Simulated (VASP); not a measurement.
## MgS (Niningerite): gap on the k-mesh against volume scale, fitted and tested on a withheld row

System: MgS (Niningerite), 1 Mg and 1 S in the cell, space group Fm-3m. From the study “MgS (Niningerite) with r2SCAN: from relaxation to properties”.

Method: r2SCAN; plane waves and PAW (Mg, S) (VASP 6.6.1). Settings shared by all rows: PAW datasets (Mg, S), PAW release PBE 64, 6×6×6 k-mesh, ENCUT 400 eV, ISMEAR 0, SIGMA 0.05 eV. Semilocal functionals usually underestimate gaps. No search among competing phases was made, and a listed structure need not be the one stable at ambient conditions. All values are for a static lattice at zero temperature.

Computed values, one withheld:

| volume scale | gap on the k-mesh (eV) |
| --- | --- |
| 0.94 | 3.5752 |
| 0.96 | 3.5314 |
| 0.98 | 3.4879 |
| 1 | 3.4446 |
| 1.02 | 3.4016 |
| 1.04 | 3.3587 |
| 1.06 | ? |

Choose a law, fit it, and give the withheld gap on the k-mesh (volume scale = 1.06).

**Law.** While the same band edges bound the gap, it moves smoothly with the deformation; a parabola in u = ln(V/1) holds the slope and its change. In symbols, E_g = c0 + c1 u + c2 u², with gap on the k-mesh in eV.

**Fit.** Least squares on 6 rows gives c0 = 3.44461, c1 = -2.15887 and c2 = -0.786015.

```csv
volume scale,u,computed,fit,computed − fit
0.94,-0.061875,3.5752,3.57518,0.00002
0.96,-0.040822,3.5314,3.53143,-0.00003
0.98,-0.020203,3.4879,3.48790,0.00000
1,0,3.4446,3.44461,-0.00001
1.02,0.019803,3.4016,3.40155,0.00005
1.04,0.039221,3.3587,3.35873,-0.00003
```

The slope at u = 0 is -2.16 eV per unit of ln V, the volume deformation potential of the gap.

**Prediction.** At volume scale = 1.06, u = 0.058269, so the law predicts 3.31615 eV. The computed value is 3.3162 eV, within one unit of its last digit of the prediction. The row lies beyond the fitted rows, so this is an extrapolation. The miss is of the size of the rounding of the printed values.

Wall times in the study that this comes from, which may hold more runs than are used here (VASP, SCF, r2SCAN, MgS, 2 atoms, k-mesh 6×6×6, cutoff 400 eV): 7 runs, 9.8 to 12 s each, on 2 MPI ranks of AMD EPYC 7R43 (Zen 3), shared host.

[Lines on the potential files, build, host, timing and source positions are cut from VASP's logs without a mark.]

[Logs are printed without paths, hosts, clocks, repeated set-up lines and the standing remarks that a program may print on its own settings, such as how far it seeks lower states.]

[Hosts, paths, dates, database ids (printed as entryN), source tags and the programs' standing remarks are cut or masked in the printed files.]

[A measured line is paired with the nearest computed mode of its activity, which favours agreement.]

[In band tables of VASP the shares of atoms and orbitals are scaled to a sum of 1 inside the atoms' spheres.]
